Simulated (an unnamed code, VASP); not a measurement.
# MnSi: VASP beside the unnamed code

Aim: how closely do two programs agree when they are given the same cell, functional and k mesh? The cell is taken from a series of VASP runs on this material, whose earlier steps may have relaxed, scaled or displaced it; both programs get it as it stands.

Calculated with the unnamed code; plane waves, with VASP 6.6.1 beside it; single point at PBE.

In doubt: warnings of the run leave room for a lower electronic state, so energies may not be the lowest and differences between runs may mislead.

## 1. The structure

The structure is cubic, space group P2_13 (No. 198). Conventional cell: a = 4.548 Å, b = 4.548 Å, c = 4.548 Å, α = 90.00°, β = 90.00°, γ = 90.00°. Mn has 7 Si at 2.30 to 2.53 Å nearest. Nearest to Si lie 7 Mn at 2.30 to 2.53 Å. Farther neighbours are not listed.

## 2. VASP: single point, PBE

With cell and atoms fixed, the geometry can't cause a difference; cores, projectors, grids and the points listed under the comparison can.

Lines of VASP's logs that name or quote its potential files are left out.

Contents of INCAR:

```
SYSTEM = MnSi
PREC = Normal
ENCUT = 350
EDIFF = 1E-06
NELM = 150
ISMEAR = -1
SIGMA = 0.15
LREAL = .FALSE.
ALGO = Normal
GGA = PE
NBANDS = 96
ISPIN = 2
MAGMOM = 3.5 -3.5 3.5 -3.5 3.5 -3.5 -3.5 3.5 0 0 0 0 0 0 0 0
LASPH = .TRUE.
LMAXMIX = 4
LORBIT = 11
LWAVE = .FALSE.
LCHARG = .FALSE.
KPAR = 4
AMIX = 0.2
BMIX = 1E-04
AMIX_MAG = 0.8
BMIX_MAG = 1E-04
```

Contents of POSCAR:

```
MnSi
1.0
    4.5480000000      0.0000000000      0.0000000000
    0.0000000000      4.5480000000      0.0000000000
    0.0000000000      0.0000000000      9.0960000000
Mn Si
8 8
Direct
    0.1380000000      0.1380000000      0.0690000000
    0.1380000000      0.1380000000      0.5690000000
    0.3620000000      0.8620000000      0.3190000000
    0.3620000000      0.8620000000      0.8190000000
    0.6380000000      0.3620000000      0.4310000000
    0.6380000000      0.3620000000      0.9310000000
    0.8620000000      0.6380000000      0.1810000000
    0.8620000000      0.6380000000      0.6810000000
    0.8460000000      0.8460000000      0.4230000000
    0.8460000000      0.8460000000      0.9230000000
    0.6540000000      0.1540000000      0.1730000000
    0.6540000000      0.1540000000      0.6730000000
    0.3460000000      0.6540000000      0.0770000000
    0.3460000000      0.6540000000      0.5770000000
    0.1540000000      0.3460000000      0.3270000000
    0.1540000000      0.3460000000      0.8270000000
```

Contents of KPOINTS:

```
Automatic mesh
0
Gamma
8 8 4
0 0 0
```

PAW data sets: Mn_pv and Si (PBE family, release 64).

The run is started by

```sh
$ mpirun -np 4 vasp_std
```

Numbers of over 12 decimals in the logs are rounded to 6 here.

Output:

```text
[banner, memory and clock lines left out]
running    4 mpi-ranks, on    1 nodes
 distrk:  each k-point on    1 cores,    4 groups
 distr:  one band on    1 cores,    1 groups

 POSCAR found type information on POSCAR MnSi
 POSCAR found :  2 types and      16 ions
 LDA part: xc-table for (Slater+PW92), standard interpolation
 POSCAR, INCAR and KPOINTS ok, starting setup
 FFT: planning ... GRIDC
 FFT: planning ... GRID_SOFT
 FFT: planning ... GRID
 WAVECAR not read
 entering main loop
       N       E                     dE             d eps       ncg     rms          rms(c)
DAV:   1     0.146824847755E+04    0.14682E+04   -0.55329E+04 37608   0.130E+03
DAV:   2     0.977197219730E+01   -0.14585E+04   -0.13697E+04 34560   0.430E+02
DAV:   3    -0.129180179541E+03   -0.13895E+03   -0.13127E+03 37400   0.146E+02
DAV:   4    -0.134326065576E+03   -0.51459E+01   -0.50659E+01 41368   0.272E+01
DAV:   5    -0.134424640731E+03   -0.98575E-01   -0.98360E-01 40384   0.411E+00    0.562E+01
DAV:   6    -0.122695171812E+03    0.11729E+02   -0.75627E+01 40808   0.461E+01    0.173E+01
DAV:   7    -0.122983426067E+03   -0.28825E+00   -0.65933E+00 40528   0.145E+01    0.151E+01
DAV:   8    -0.124385174697E+03   -0.14017E+01   -0.57005E+00 45672   0.153E+01    0.199E+01
DAV:   9    -0.122894975515E+03    0.14902E+01   -0.39676E+00 45400   0.128E+01    0.530E+00
DAV:  10    -0.122932022369E+03   -0.37047E-01   -0.72733E-01 38800   0.426E+00    0.190E+00
DAV:  11    -0.122950896521E+03   -0.18874E-01   -0.76985E-02 38672   0.127E+00    0.145E+00
DAV:  12    -0.122972019433E+03   -0.21123E-01   -0.83228E-02 45896   0.137E+00    0.112E+00
DAV:  13    -0.122986439537E+03   -0.14420E-01   -0.44513E-02 48416   0.807E-01    0.957E-01
DAV:  14    -0.122996944139E+03   -0.10505E-01   -0.21590E-02 49144   0.544E-01    0.872E-01
[...]
DAV:  22    -0.123066845676E+03    0.61274E-03   -0.88681E-03 47144   0.429E-01    0.207E-01
DAV:  23    -0.123067406885E+03   -0.56121E-03   -0.10354E-03 37696   0.166E-01    0.157E-01
DAV:  24    -0.123067813302E+03   -0.40642E-03   -0.12773E-03 46728   0.185E-01    0.833E-02
DAV:  25    -0.123067933555E+03   -0.12025E-03   -0.21770E-03 46880   0.219E-01    0.272E-02
DAV:  26    -0.123067973315E+03   -0.39760E-04   -0.15895E-04 36496   0.571E-02    0.172E-02
DAV:  27    -0.123067975865E+03   -0.25506E-05   -0.52217E-06 34776   0.111E-02    0.144E-02
DAV:  28    -0.123067980938E+03   -0.50730E-05   -0.30311E-05 40872   0.295E-02    0.462E-03
DAV:  29    -0.123067981597E+03   -0.65846E-06   -0.21025E-06 25240   0.602E-03
   1 F= -.12306798E+03 E0= -.12252067E+03  d E =-.109463E+01  mag=    -0.0000
```

OUTCAR, selected parts (step 2):

```text
ion  position               nearest neighbor table
   1  0.138  0.138  0.069-  10 2.30  13 2.40  11 2.40  16 2.40  15 2.53  13 2.53  11 2.53   7 2.79
                             7 2.79   4 2.79   3 2.79   6 2.79   6 2.79
   2  0.138  0.138  0.569-   9 2.30  14 2.40  12 2.40  15 2.40  16 2.53  14 2.53  12 2.53   8 2.79
                             8 2.79   4 2.79   3 2.79   5 2.79   5 2.79
   3  0.362  0.862  0.319-  11 2.30  15 2.40   9 2.40  13 2.40  14 2.53  15 2.53   9 2.53   5 2.79
                             5 2.79   2 2.79   1 2.79   7 2.79   7 2.79
   4  0.362  0.862  0.819-  12 2.30  16 2.40  10 2.40  14 2.40  13 2.53  16 2.53  10 2.53   6 2.79
                             6 2.79   2 2.79   1 2.79   8 2.79   8 2.79
   5  0.638  0.362  0.431-  14 2.30   9 2.40  15 2.40  12 2.40  11 2.53   9 2.53  15 2.53   3 2.79
                             3 2.79   8 2.79   7 2.79   2 2.79   2 2.79
   6  0.638  0.362  0.931-  13 2.30  10 2.40  16 2.40  11 2.40  12 2.53  10 2.53  16 2.53   4 2.79
                             4 2.79   8 2.79   7 2.79   1 2.79   1 2.79
   7  0.862  0.638  0.181-  15 2.30  11 2.40  13 2.40   9 2.40  10 2.53  11 2.53  13 2.53   1 2.79
                             1 2.79   6 2.79   5 2.79   3 2.79   3 2.79
   8  0.862  0.638  0.681-  16 2.30  12 2.40  14 2.40  10 2.40   9 2.53  12 2.53  14 2.53   2 2.79
                             2 2.79   6 2.79   5 2.79   4 2.79   4 2.79
   9  0.846  0.846  0.423-   2 2.30   5 2.40   3 2.40   7 2.40   8 2.53   5 2.53   3 2.53  14 2.81
                            14 2.81  11 2.81  12 2.81  15 2.81  15 2.81
  10  0.846  0.846  0.923-   1 2.30   6 2.40   4 2.40   8 2.40   7 2.53   6 2.53   4 2.53  13 2.81
                            13 2.81  11 2.81  12 2.81  16 2.81  16 2.81
  11  0.654  0.154  0.173-   3 2.30   7 2.40   1 2.40   6 2.40   5 2.53   7 2.53   1 2.53  15 2.81
                            15 2.81   9 2.81  10 2.81  13 2.81  13 2.81
  12  0.654  0.154  0.673-   4 2.30   8 2.40   2 2.40   5 2.40   6 2.53   8 2.53   2 2.53  16 2.81
                            16 2.81   9 2.81  10 2.81  14 2.81  14 2.81
  13  0.346  0.654  0.077-   6 2.30   1 2.40   7 2.40   3 2.40   4 2.53   1 2.53   7 2.53  10 2.81
                            10 2.81  15 2.81  16 2.81  11 2.81  11 2.81
  14  0.346  0.654  0.577-   5 2.30   2 2.40   8 2.40   4 2.40   3 2.53   2 2.53   8 2.53   9 2.81
                             9 2.81  15 2.81  16 2.81  12 2.81  12 2.81
  15  0.154  0.346  0.327-   7 2.30   3 2.40   5 2.40   2 2.40   1 2.53   3 2.53   5 2.53  11 2.81
                            11 2.81  13 2.81  14 2.81   9 2.81   9 2.81
  16  0.154  0.346  0.827-   8 2.30   4 2.40   6 2.40   1 2.40   2 2.53   4 2.53   6 2.53  12 2.81
                            12 2.81  13 2.81  14 2.81  10 2.81  10 2.81

  LATTYP: Found a simple tetragonal cell.
 ALAT       =     4.5480000000
 C/A-ratio  =     2.0000000000

 Subroutine GETGRP returns: Found  4 space group operations
 (whereof  1 operations were pure point group operations)

The static configuration has the point symmetry C_1 .
 The point group associated with its full space group is D_2 .

 Found     90 irreducible k-points:

   k-points           NKPTS =     90   k-points in BZ     NKDIM =     90   number of bands    NBANDS=     96

   dimension x,y,z NGX =    24 NGY =   24 NGZ =   42
   dimension x,y,z NGXF=    48 NGYF=   48 NGZF=   84

   ENCUT  =  350.0 eV  25.72 Ry    5.07 a.u.   6.94  6.94 13.88*2*pi/ulx,y,z

   NELECT =     136.0000    total number of electrons

 k-points in reciprocal lattice and weights: Automatic mesh
   0.00000000  0.00000000  0.00000000       0.004
   0.12500000  0.00000000  0.00000000       0.008
   0.00000000  0.12500000  0.00000000       0.008
   0.25000000  0.00000000  0.00000000       0.008
   0.00000000  0.25000000  0.00000000       0.008
   0.37500000  0.00000000  0.00000000       0.008
   0.00000000  0.37500000  0.00000000       0.008
   0.50000000  0.00000000  0.00000000       0.004
   0.00000000  0.50000000  0.00000000       0.004
[...]
11 -78.4549      12 -78.4549      13 -78.4549      14 -78.4549      15 -78.4648
      16 -78.4648

 E-fermi :  10.8568

 spin component 1
 k-point     1 :       0.0000    0.0000    0.0000
  band No.  band energies     occupation
    ...
     62      10.0001      0.99670
     63      10.0078      0.99653
     64      10.5016      0.91433
     65      10.6064      0.84144
     66      10.8179      0.56437
     67      10.9505      0.34874
     68      11.0644      0.20037
     69      11.0968      0.16799
     70      11.3579      0.03419
     71      11.4376      0.02038
    ...

 k-point     2 :       0.1250    0.0000    0.0000
  band No.  band energies     occupation
    ...
     62      10.0256      0.99609
     63      10.0464      0.99551
     64      10.4715      0.92879
     65      10.5197      0.90439
     66      10.7502      0.67046
     67      10.9285      0.38272
     68      11.0174      0.25521
     69      11.1160      0.15080
     70      11.2591      0.06402
     71      11.4320      0.02114
    ...

 k-point     3 :       0.0000    0.1250    0.0000
  band No.  band energies     occupation
    ...
     62      10.0355      0.99583
     63      10.0464      0.99552
     64      10.4439      0.94005
     65      10.5644      0.87533
     66      10.7414      0.68334
     67      10.8883      0.44772
     68      10.9946      0.28514
     69      11.1337      0.13634
     70      11.3628      0.03313
     71      11.4151      0.02361
    ...

 k-point     4 :       0.2500    0.0000    0.0000
  band No.  band energies     occupation
    ...
     63      10.1119      0.99308
     64      10.2727      0.98004
     65      10.3960      0.95572
     66      10.6319      0.81743
     67      10.7917      0.60674
     68      10.9119      0.40918
     69      10.9943      0.28554
     70      11.1903      0.09765
     71      11.3565      0.03451
     72      11.4606      0.01755
    ...

 k-point     5 :       0.0000    0.2500    0.0000
  band No.  band energies     occupation
    ...
     63      10.1291      0.99224
     64      10.2930      0.97721
     65      10.4726      0.92833
     66      10.5313      0.89752
     67      10.7277      0.70275
     68      10.8600      0.49460
     69      11.1504      0.12370
     70      11.2515      0.06715
     71      11.4047      0.02527
     72      11.5082      0.01283
    ...

 k-point     6 :       0.3750    0.0000    0.0000
  band No.  band energies     occupation
    ...
     63      10.1460      0.99133
     64      10.1666      0.99006
     65      10.2802      0.97904
     66      10.4700      0.92945
     67      10.5641      0.87554
     68      10.8657      0.48516
     69      10.9090      0.41388
     70      11.1178      0.14931
     71      11.2866      0.05389
     72      11.4127      0.02398
    ...

  Total       -6.0561688     -5.7177290     -6.5958041      0.0000000      0.0000000     -0.3603372
  in kB      -51.5723822    -48.6903377    -56.1677425      0.0000000      0.0000000     -3.0685156
  external PRESSURE =     -52.1434875 kB  Pullay stress =       0.0000000 kB

  energy-cutoff  :      350.00
  volume of cell :      188.14
      direct lattice vectors                 reciprocal lattice vectors
     4.548000000  0.000000000  0.000000000     0.219876869  0.000000000  0.000000000
     0.000000000  4.548000000  0.000000000     0.000000000  0.219876869  0.000000000
     0.000000000  0.000000000  9.096000000     0.000000000  0.000000000  0.109938434

 POSITION                                       TOTAL-FORCE (eV/Angst)
 -----------------------------------------------------------------------------------
      0.62762      0.62762      0.62762        -0.132823     -0.115025     -0.228311
      0.62762      0.62762      5.17562        -0.132823     -0.115025     -0.228311
      1.64638      3.92038      2.90162         0.086942      0.070872      0.010908
      1.64638      3.92038      7.44962         0.086942      0.070872      0.010908
      2.90162      1.64638      3.92038        -0.086942      0.070872     -0.010908
      2.90162      1.64638      8.46838        -0.086942      0.070872     -0.010908
      3.92038      2.90162      1.64638         0.132823     -0.115025      0.228311
      3.92038      2.90162      6.19438         0.132823     -0.115025      0.228311
      3.84761      3.84761      3.84761        -0.043767     -0.006295     -0.040897
      3.84761      3.84761      8.39561        -0.043767     -0.006295     -0.040897
      2.97439      0.70039      1.57361         0.086796      0.050448     -0.076780
      2.97439      0.70039      6.12161         0.086796      0.050448     -0.076780
      1.57361      2.97439      0.70039        -0.086796      0.050448      0.076780
      1.57361      2.97439      5.24839        -0.086796      0.050448      0.076780
      0.70039      1.57361      2.97439         0.043767     -0.006295      0.040897
      0.70039      1.57361      7.52239         0.043767     -0.006295      0.040897
 -----------------------------------------------------------------------------------
    total drift:                               -0.000007     -0.000006      0.000000

  FREE ENERGIE OF THE ION-ELECTRON SYSTEM (eV)
  ---------------------------------------------------
  free  energy   TOTEN  =      -123.0679815968 eV

  energy  without entropy=     -121.9733536492  energy(sigma->0) =     -122.52066762

 total charge
# of ion       s       p       d       tot
------------------------------------------
    1        0.327   6.370   5.273  11.970
    2        0.327   6.370   5.273  11.970
    3        0.327   6.372   5.266  11.965
    4        0.327   6.372   5.266  11.965
    5        0.327   6.372   5.266  11.965
    6        0.327   6.372   5.266  11.965
    7        0.327   6.370   5.273  11.970
    8        0.327   6.370   5.273  11.970
    9        0.742   0.892   0.000   1.634
   10        0.742   0.892   0.000   1.634
   11        0.742   0.892   0.000   1.634
   12        0.742   0.892   0.000   1.634
   13        0.742   0.892   0.000   1.634
   14        0.742   0.892   0.000   1.634
   15        0.742   0.892   0.000   1.634
   16        0.742   0.892   0.000   1.634
--------------------------------------------------
tot          8.553  58.103  42.155 108.811

 magnetization (x)
# of ion       s       p       d       tot
------------------------------------------
    1       -0.004  -0.007  -0.608  -0.619
    2        0.004   0.007   0.608   0.619
    3        0.005   0.008   1.003   1.016
    4       -0.005  -0.008  -1.003  -1.016
    5        0.005   0.008   1.003   1.016
    6       -0.005  -0.008  -1.003  -1.016
    7        0.004   0.007   0.608   0.619
    8       -0.004  -0.007  -0.608  -0.619
    9       -0.008  -0.023   0.000  -0.032
   10        0.008   0.023   0.000   0.032
   11       -0.002  -0.008   0.000  -0.010
   12        0.002   0.008   0.000   0.010
   13        0.002   0.008   0.000   0.010
   14       -0.002  -0.008   0.000  -0.010
   15       -0.008  -0.023   0.000  -0.032
   16        0.008   0.023   0.000   0.032
--------------------------------------------------
tot          0.000   0.000   0.000   0.000

[... 1 further part left out ...]
```

The magnetic state follows from one typed start and may not be the lowest.

(Continued in part 2 of 2.)

[Lines on the potential files, build, host, timing and source positions are cut from VASP's logs without a mark.]

[Logs are printed without paths, hosts, clocks, repeated set-up lines and the standing remarks that a program may print on its own settings, such as how far it seeks lower states.]

[Hosts, paths, dates, database ids (printed as entryN), source tags and the programs' standing remarks are cut or masked in the printed files.]
